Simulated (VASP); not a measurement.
## ZnSe: single point with r2SCAN+D3(BJ)

**What was measured.**

From “Alloy Disordering Effects on the Thermal Conductivity and Energy Gap Temperature Dependence of Cd1−xZnxSe Ternary Crystals Grown by the Bridgman Method”, 2023, pmc:10253836, for a bulk crystal of ZnSe at 300 K: band gap 2.695 ± 0.003 eV (an exciton energy, a little under the gap).

ZnSe:

```
Zn Se
1.0
     0.00000    2.82141    2.82141
     2.82141    0.00000    2.82141
     2.82141    2.82141    0.00000
Zn Se
1 1
Direct
  0.00000 0.00000 0.00000
  0.75000 0.75000 0.75000
```

```yaml
Program: VASP 6.6.1
Task: single point
Functional: r2SCAN
Dispersion: D3(BJ)
Potentials_or_basis: VASP PAW PBE potentials, release 64 (Zn, Se)
Cutoff: 520 eV
k_mesh: 8 × 8 × 8
Occupations: gaussian, width 0.05 eV
Spin: no spin polarisation
Dipole_correction: no
Further_INCAR_settings: ALGO = Normal; EDIFF = 1e-06; NBANDS = 16
```

```json
{
 "Pressure": "-0.2 GPa",
 "Band gap on the k mesh": "1.92 eV",
 "Dispersion energy per atom": "-0.155 eV"
}
```

Levels at points of the mesh, in eV from the valence-band top:
| k point | band 6 | band 7 | band 8 | band 9 | band 10 | band 11 | band 12 | band 13 |
| --- | --- | --- | --- | --- | --- | --- | --- | --- |
| (0.00, 0.00, 0.00) | -6.32 | 0.00 | 0.00 | 0.00 | 1.92 | 6.31 | 6.31 | 6.31 |
| (0.50, 0.00, 0.00) | -6.16 | -5.39 | -0.90 | -0.90 | 3.08 | 6.86 | 6.86 | 9.11 |
| (0.50, 0.50, 0.00) | -6.14 | -4.85 | -2.28 | -2.28 | 3.31 | 3.87 | 11.61 | 12.16 |

Wall time 110 s on 1 thread of Intel(R) Xeon(R) Platinum 8488C (Sapphire Rapids), with other jobs on the host, peak memory 0.18 GiB.

Against the measured gap of ZnSe, 2.695 eV (an exciton energy, a little under the gap; 300 K; “Alloy Disordering Effects on the Thermal Conductivity and Energy Gap Temperature Dependence of Cd1−xZnxSe Ternary Crystals Grown by the Bridgman Method”, 2023, pmc:10253836), the calculated 1.92 eV is off by -0.77 eV. Spin-orbit coupling on Se is left out. The value is that of r2SCAN+D3(BJ), without temperature or zero-point motion.

Caveat: three body term missing; the PAW data sets were made with another functional, which shifts forces and pressure a little.
